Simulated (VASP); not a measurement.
# LiBi (P4/mmm) in VASP: single point with PBE

Aim: the single point of LiBi with PBE.

All numbers are computed with VASP 6.6.1; they aren't measurements. Logs are shortened: lines on timing, memory, paths and dates and some standing lists are left out, and cuts for length are marked.

### 1 The structure

The structure is tetragonal, space group P4/mmm (No. 123). The conventional cell has a = 3.379 Å, b = 3.379 Å, c = 4.203 Å, α = 90.00°, β = 90.00°, γ = 90.00°. Around Li (site symmetry 4/mmm) lie 8 Bi at 3.18 Å and 4 Li at 3.38 Å. Around Bi (site symmetry 4/mmm) lie 8 Li at 3.18 Å and 4 Bi at 3.38 Å.

The cell comes from a database or a generator and needn't be the stable form of this composition.

### 2 Single point, PBE

Input file INCAR:

```
ALGO = Fast
EDIFF = 1E-6
ENCUT = 520
GGA = PE
ISIF = 2
ISMEAR = 0
LASPH = T
LCHARG = F
LREAL = F
LWAVE = F
NBANDS = 16
NELM = 100
PREC = Accurate
SIGMA = 0.1
```

Input file KPOINTS:

```
k-points
0
Gamma
  16 16 14
```

Input file POSCAR:

```
LiBi
1.0
    3.3789674608      0.0000000000      0.0000000000
    0.0000000000      3.3789674608      0.0000000000
    0.0000000000      0.0000000000      4.2034128930
Li Bi
1 1
Direct
    0.5000000000      0.5000000000      0.5000000000
    0.0000000000      0.0000000000      0.0000000000
```

Potentials or basis: VASP PAW PBE potentials, release 64 (Li_sv, Bi_d).

On the command line:

```sh
$ cat potpaw_PBE.64/Li_sv/POTCAR potpaw_PBE.64/Bi_d/POTCAR > POTCAR
$ mpirun -np 1 vasp_std > vasp.out
```

OUTCAR:

```text
EDIFF = 1E-6
   ENCUT = 520
   GGA = PE
   ISIF = 2
   ISMEAR = 0
   LASPH = T
   LREAL = F
   NELM = 100
   PREC = Accurate

 ion  position               nearest neighbor table
   1  0.500  0.500  0.500-   2 3.18   2 3.18   2 3.18   2 3.18   2 3.18   2 3.18   2 3.18   2 3.18

   2  0.000  0.000  0.000-   1 3.18   1 3.18   1 3.18   1 3.18   1 3.18   1 3.18   1 3.18   1 3.18

  LATTYP: Found a simple tetragonal cell.
 ALAT       =     3.3789674608
 C/A-ratio  =     1.2439933032

  Lattice vectors:

 A1 = (   3.3789674608,   0.0000000000,   0.0000000000)
 A2 = (   0.0000000000,   3.3789674608,   0.0000000000)
 A3 = (   0.0000000000,   0.0000000000,   4.2034128930)

Analysis of symmetry for initial positions (statically):
=====================================================================
 Subroutine PRICEL returns:
 Original cell was already a primitive cell.

 Routine SETGRP: Setting up the symmetry group for a
 simple tetragonal supercell.

 Subroutine GETGRP returns: Found 16 space group operations
 (whereof 16 operations were pure point group operations)
 out of a pool of 16 trial point group operations.

The static configuration has the point symmetry D_4h.

Analysis of symmetry for dynamics (positions and initial velocities):
=====================================================================
 Subroutine PRICEL returns:
 Original cell was already a primitive cell.

 Routine SETGRP: Setting up the symmetry group for a
 simple tetragonal supercell.

 Subroutine GETGRP returns: Found 16 space group operations
 (whereof 16 operations were pure point group operations)
 out of a pool of 16 trial point group operations.

The dynamic configuration has the point symmetry D_4h.

 Subroutine INISYM returns: Found 16 space group operations
 (whereof 16 operations are pure point group operations),
 and found     1 'primitive' translations

----------------------------------------------------------------------------------------

                                     Primitive cell

  volume of cell :      47.9921

  direct lattice vectors                    reciprocal lattice vectors
     3.378967461  0.000000000  0.000000000     0.295948396  0.000000000  0.000000000
     0.000000000  3.378967461  0.000000000     0.000000000  0.295948396  0.000000000
     0.000000000  0.000000000  4.203412893     0.000000000  0.000000000  0.237901921

  length of vectors
     3.378967461  3.378967461  4.203412893     0.295948396  0.295948396  0.237901921

  position of ions in fractional coordinates (direct lattice)
     0.500000000  0.500000000  0.500000000
     0.000000000  0.000000000  0.000000000

  ion indices of the primitive-cell ions
   primitive index   ion index
                 1           1
                 2           2

----------------------------------------------------------------------------------------

 KPOINTS: k-points

Automatic generation of k-mesh.
 Grid dimensions read from file:
 generate k-points for:   16   16   14

 Generating k-lattice:

  Cartesian coordinates                     Fractional coordinates (reciprocal lattice)
     0.018496775  0.000000000  0.000000000     0.062500000  0.000000000  0.000000000
     0.000000000  0.018496775  0.000000000     0.000000000  0.062500000  0.000000000
     0.000000000  0.000000000  0.016992994     0.000000000  0.000000000  0.071428571

  Length of vectors
     0.018496775  0.018496775  0.016992994

  Shift w.r.t. Gamma in fractional coordinates (k-lattice)
     0.000000000  0.000000000  0.000000000

 Subroutine IBZKPT returns following result:
 ===========================================

 Found    360 irreducible k-points:

 Following reciprocal coordinates:
            Coordinates               Weight
  0.000000  0.000000  0.000000      1.000000
  0.062500  0.000000  0.000000      4.000000
  0.125000  0.000000  0.000000      4.000000
  0.187500  0.000000  0.000000      4.000000
  0.250000  0.000000  0.000000      4.000000
  0.312500  0.000000  0.000000      4.000000
[... 16 lines left out ...]
  0.437500  0.125000  0.000000      8.000000
  0.500000  0.125000  0.000000      4.000000
 [... further k-points ...]
   k-points           NKPTS =    360   k-points in BZ     NKDIM =    360   number of bands    NBANDS=     16
   number of dos      NEDOS =    301   number of ions     NIONS =      2
   total plane-waves  NPLWV =  25088
   dimension x,y,z NGX =    28 NGY =   28 NGZ =   32
   dimension x,y,z NGXF=    56 NGYF=   56 NGZF=   64
   ions per type =               1   1
   NGX,Y,Z   is equivalent  to a cutoff of  13.78, 13.78, 12.66 a.u.
   NGXF,Y,Z  is equivalent  to a cutoff of  27.55, 27.55, 25.31 a.u.
 SYSTEM =  unknown system
   PREC   = accura    normal or accurate (medium, high low for compatibility)
   ISTART =      0    job   : 0-new  1-cont  2-samecut
   ICHARG =      2    charge: 1-file 2-atom 10-const
   ISPIN  =      1    spin polarized calculation?
   LNONCOLLINEAR =      F non collinear calculations
   LSORBIT =      F    spin-orbit coupling
   LASPH  =      T    aspherical Exc in radial PAW
   ENCUT  =  520.0 eV  38.22 Ry    6.18 a.u.   6.28  6.28  7.82*2*pi/ulx,y,z
   NELM   =    100;   NELMIN=  2; NELMDL= -5     # of ELM steps
   EDIFF  = 0.1E-05   stopping-criterion for ELM
   LREAL  =      F    real-space projection
   EDIFFG = 0.1E-04   stopping-criterion for IOM
   NSW    =      0    number of steps for IOM
   IBRION =     -1    ionic relax: 0-MD 1-quasi-New 2-CG
   NFREE  =      0    steps in history (QN), initial steepest desc. (CG)
   ISIF   =      2    stress and relaxation
   ISYM   =      2    0-nonsym 1-usesym 2-fastsym
   POTIM  = 0.5000    time-step for ionic-motion
   TEBEG  =    0.0;   TEEND  =   0.0 temperature during run
   PSTRESS=    0.0 pullay stress
   NELECT =      18.0000    total number of electrons
   NUPDOWN=      -1.0000    fix difference up-down
   EMIN   =  10.00;   EMAX   =-10.00  energy-range for DOS
   EFERMI =   0.00;   METHOD = LEGACY
   ISMEAR =     0;   SIGMA  =   0.10  broadening in eV -4-tet -1-fermi 0-gaus
   EFERMI_NEDOS =   21; number of points for ismear=-14 and -15
   IALGO  =     68    algorithm
   IMIX   =      4    mixing-type and parameters
     AMIX     =   0.40;   BMIX     =  1.00
     AMIX_MAG =   1.60;   BMIX_MAG =  1.00
  volume/ion in A,a.u.               =      24.00       161.93
  Fermi-wavevector in a.u.,A,eV,Ry     =   1.180617  2.231042 18.964564  1.393856
  Thomas-Fermi vector in A             =   2.316906
   LORBIT       =      0    0 simple, 1 ext, 2 COOP (PROOUT), +10 PAW based schemes
   GGA     = PE    functional components
   LHFCALC =     F    Hartree Fock is set to
   AEXX    =    0.0000 exact exchange contribution
   IVDW    =     0    specifies the selected vdW correction
   LEPSILON=     F    determine dielectric tensor
   LRPA    =     F    only Hartree local field effects (RPA)
 non-spin polarized calculation
 RMM-DIIS sequential band-by-band and
 Gauss-broadening in eV      SIGMA  =   0.10
  energy-cutoff  :      520.00
  volume of cell :       47.99
 maximum number of plane-waves:      1314
 NGX is ok and might be reduce to    28
   NGX = 13   NGY = 13   NGZ = 15

 number of electron      17.9999986 magnetization

 Free energy of the ion-electron system (eV)
  ---------------------------------------------------
  ext. energy  EPLUGINS =         0.00000000
  ---------------------------------------------------
  free energy    TOTEN  =        -6.56535735 eV

  energy without entropy =       -6.56198263  energy(sigma->0) =       -6.56366999

 E-fermi :   5.4756     XC(G=0):  -9.2519

 val. band max:        5.4638011826   @ k =   0.2500   0.1875   0.0000
 cond. band min:       5.4762362006   @ k =   0.1875   0.1875   0.3571
 fundamental gap:      0.0124350179
 Fermi energy:         5.4756424204

 k-point     1 :       0.0000    0.0000    0.0000
  band No.  band energies     occupation
      1     -41.3804      2.00000
      2     -17.2482      2.00000
      3     -17.0923      2.00000
      4     -17.0321      2.00000
      5     -17.0147      2.00000
      6     -17.0147      2.00000
[... 8 lines left out ...]
     15      16.4419      0.00000
     16      16.4419      0.00000

 k-point     2 :       0.0625    0.0000    0.0000
  band No.  band energies     occupation
      1     -41.3804      2.00000
      2     -17.2427      2.00000
      3     -17.0899      2.00000
      4     -17.0344      2.00000
      5     -17.0173      2.00000
      6     -17.0145      2.00000
[... 8 lines left out ...]
     15      16.1473      0.00000
     16      16.4378      0.00000

 k-point     3 :       0.1250    0.0000    0.0000
  band No.  band energies     occupation
      1     -41.3802      2.00000
      2     -17.2278      2.00000
      3     -17.0822      2.00000
      4     -17.0409      2.00000
      5     -17.0247      2.00000
      6     -17.0139      2.00000
[... 8 lines left out ...]
     15      15.4674      0.00000
     16      16.3960      0.00000

 k-point     4 :       0.1875    0.0000    0.0000
  band No.  band energies     occupation
      1     -41.3799      2.00000
      2     -17.2080      2.00000
      3     -17.0681      2.00000
      4     -17.0505      2.00000
      5     -17.0357      2.00000
      6     -17.0130      2.00000
[... 8 lines left out ...]
     15      15.8652      0.00000
     16      16.2265      0.00000
[... 324 lines left out ...]
 k-point    22 :       0.3750    0.1250    0.0000
  band No.  band energies     occupation
      1     -41.3786      2.00000
      2     -17.1346      2.00000
      3     -17.0932      2.00000
      4     -17.0713      2.00000
      5     -17.0195      2.00000
      6     -16.9961      2.00000
[... 8 lines left out ...]
     15      15.6344      0.00000
     16      17.2439      0.00000

 k-point    23 :       0.4375    0.1250    0.0000
  band No.  band energies     occupation
      1     -41.3784      2.00000
      2     -17.1295      2.00000
      3     -17.0998      2.00000
      4     -17.0785      2.00000
      5     -17.0189      2.00000
      6     -16.9784      2.00000
[... 8 lines left out ...]
     15      16.0876      0.00000
     16      17.0206      0.00000

 k-point    24 :       0.5000    0.1250    0.0000
  band No.  band energies     occupation
      1     -41.3783      2.00000
      2     -17.1279      2.00000
      3     -17.1021      2.00000
      4     -17.0811      2.00000
      5     -17.0187      2.00000
      6     -16.9720      2.00000
[... 8 lines left out ...]
     15      16.4516      0.00000
     16      16.7249      0.00000

 [... further k-points ...]

------------------------ aborting loop because EDIFF is reached ----------------------------------------

  FORCE on cell =-STRESS in cart. coord.  units (eV):
  Direction    XX          YY          ZZ          XY          YZ          ZX
  --------------------------------------------------------------------------------------
  -------------------------------------------------------------------------------------
  Total       -0.0262169     -0.0262169     -0.0253788      0.0000000      0.0000000     -0.0000000
  in kB       -0.8752292     -0.8752292     -0.8472516      0.0000000      0.0000000     -0.0000000
  external PRESSURE =      -0.8659033 kB  Pullay stress =       0.0000000 kB

 VOLUME and BASIS-vectors are now :
 -----------------------------------------------------------------------------
  energy-cutoff  :      520.00
  volume of cell :       47.99
      direct lattice vectors                 reciprocal lattice vectors
     3.378967461  0.000000000  0.000000000     0.295948396  0.000000000  0.000000000
     0.000000000  3.378967461  0.000000000     0.000000000  0.295948396  0.000000000
     0.000000000  0.000000000  4.203412893     0.000000000  0.000000000  0.237901921

 POSITION                                       TOTAL-FORCE (eV/Angst)
 -----------------------------------------------------------------------------------
      1.68948      1.68948      2.10171         0.000000      0.000000      0.000000
      0.00000      0.00000      0.00000         0.000000      0.000000      0.000000
 -----------------------------------------------------------------------------------
    total drift:                               -0.000000      0.000000     -0.000000

  FREE ENERGIE OF THE ION-ELECTRON SYSTEM (eV)
  ---------------------------------------------------
  free  energy   TOTEN  =        -6.5653573477 eV

  energy  without entropy=       -6.5619826336  energy(sigma->0) =       -6.56366999
```

Run time: 4.3 min. Hardware: 1 thread of Intel Xeon Platinum 8259CL at 2.50GHz (Skylake/Cascade Lake), shared host; peak memory 0.36 GiB.

What came out:

| Quantity | Value |
| --- | --- |
| Free energy | -6.5654 eV |
| Band gap on the k mesh | none (metal or under the smearing width) |

Caveat: the cutoff is under 1.25 times the usual one of these potentials, so pressure, stress and relaxed cells hold a basis-set (Pulay) error; spin-orbit coupling is left out, which moves the levels of the heavy elements.
